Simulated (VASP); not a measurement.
Crystal: NaVS2.

```
Na V S
1.0
     3.55034    0.07026    0.01470
    -1.71432    3.19932    0.04031
     0.02770    0.10371    6.66810
Na V S
1 1 2
Direct
  0.98367 0.01405 0.48799
  0.07869 0.02974 0.00947
  0.62375 0.32287 0.81177
  0.31389 0.63334 0.19078
```

The cell comes from a database or a generator and needn't be the stable form of this composition.

The cell isn't the ideal one: all atoms moved at random, sigma 0.1 Å a component, cell strained at random, sigma 0.03.

```yaml
Program: VASP 6.6.1
Task: relaxation of cell and atoms
Functional: PBE
Potentials_or_basis: VASP PAW PBE potentials, release 64 (Na_pv, V_sv, S)
Cutoff: 600 eV
k_mesh: 6 × 6 × 3
Occupations: gaussian, width 0.05 eV
Spin: collinear spin, ferromagnetic start
Starting_moments: "[0.0, 2.0, 0.0, 0.0] μB"
```

At the start: pressure 3.0 GPa; volume 19.13 Å³/atom.

Q: How do energy, volume and symmetry change on relaxing?

A: Over 18 steps the energy falls by 134.6 meV/atom and the volume is 18.31 Å³/atom (-4.3 %); space group C2/m (No. 12, to 0.05 Å); moment 2.00 μB per cell.

Step by step:
| step | energy change (eV) | largest force (eV/Å) | pressure (GPa) | volume (Å³) |
| --- | --- | --- | --- | --- |
| 1 | 0.0000 | 2.4662 | 3.03 | 76.53 |
| 2 | -0.2922 | 1.0490 | -4.61 | 80.54 |
| 3 | -0.2998 | 1.0854 | -3.69 | 79.83 |
| 4 | -0.4628 | 0.6370 | -1.57 | 75.81 |
| 5 | -0.5028 | 0.2555 | 0.81 | 72.86 |
| 6 | -0.5240 | 0.1714 | 0.20 | 73.09 |
| 7 | -0.5252 | 0.2175 | 0.06 | 73.16 |
| 8 | -0.5306 | 0.1256 | 0.00 | 73.26 |
| 9 | -0.5321 | 0.1477 | -0.04 | 73.36 |
| 10 | -0.5345 | 0.0755 | -0.02 | 73.33 |
| 11 | -0.5351 | 0.0689 | 0.00 | 73.32 |
| 12 | -0.5365 | 0.0616 | -0.05 | 73.31 |
| 13 | -0.5372 | 0.0653 | -0.14 | 73.31 |
| 14 | -0.5380 | 0.0320 | 0.21 | 73.02 |
| 15 | -0.5380 | 0.0330 | 0.18 | 73.03 |
| 16 | -0.5384 | 0.0289 | -0.06 | 73.26 |
| 17 | -0.5384 | 0.0286 | -0.04 | 73.26 |
| 18 | -0.5385 | 0.0070 | 0.01 | 73.24 |

Final structure:
```
CELL_PARAMETERS angstrom
3.49578 0.00266 -0.00185
-1.74871 3.14175 0.00252
0.00228 0.01139 6.66543
ATOMIC_POSITIONS crystal
Na 0.99980 0.00031 0.50016
V 0.00012 0.99994 0.99993
S 0.67069 0.34116 0.79792
S 0.32938 0.65859 0.20199
```

Cost: the PBE cell relaxation behind this (4 atoms in its input) took 41 min on one MPI rank of AMD EPYC 7R43 (Zen 3). The command was `mpirun -np 1 vasp_std > vasp.out`. The host was shared with other jobs.
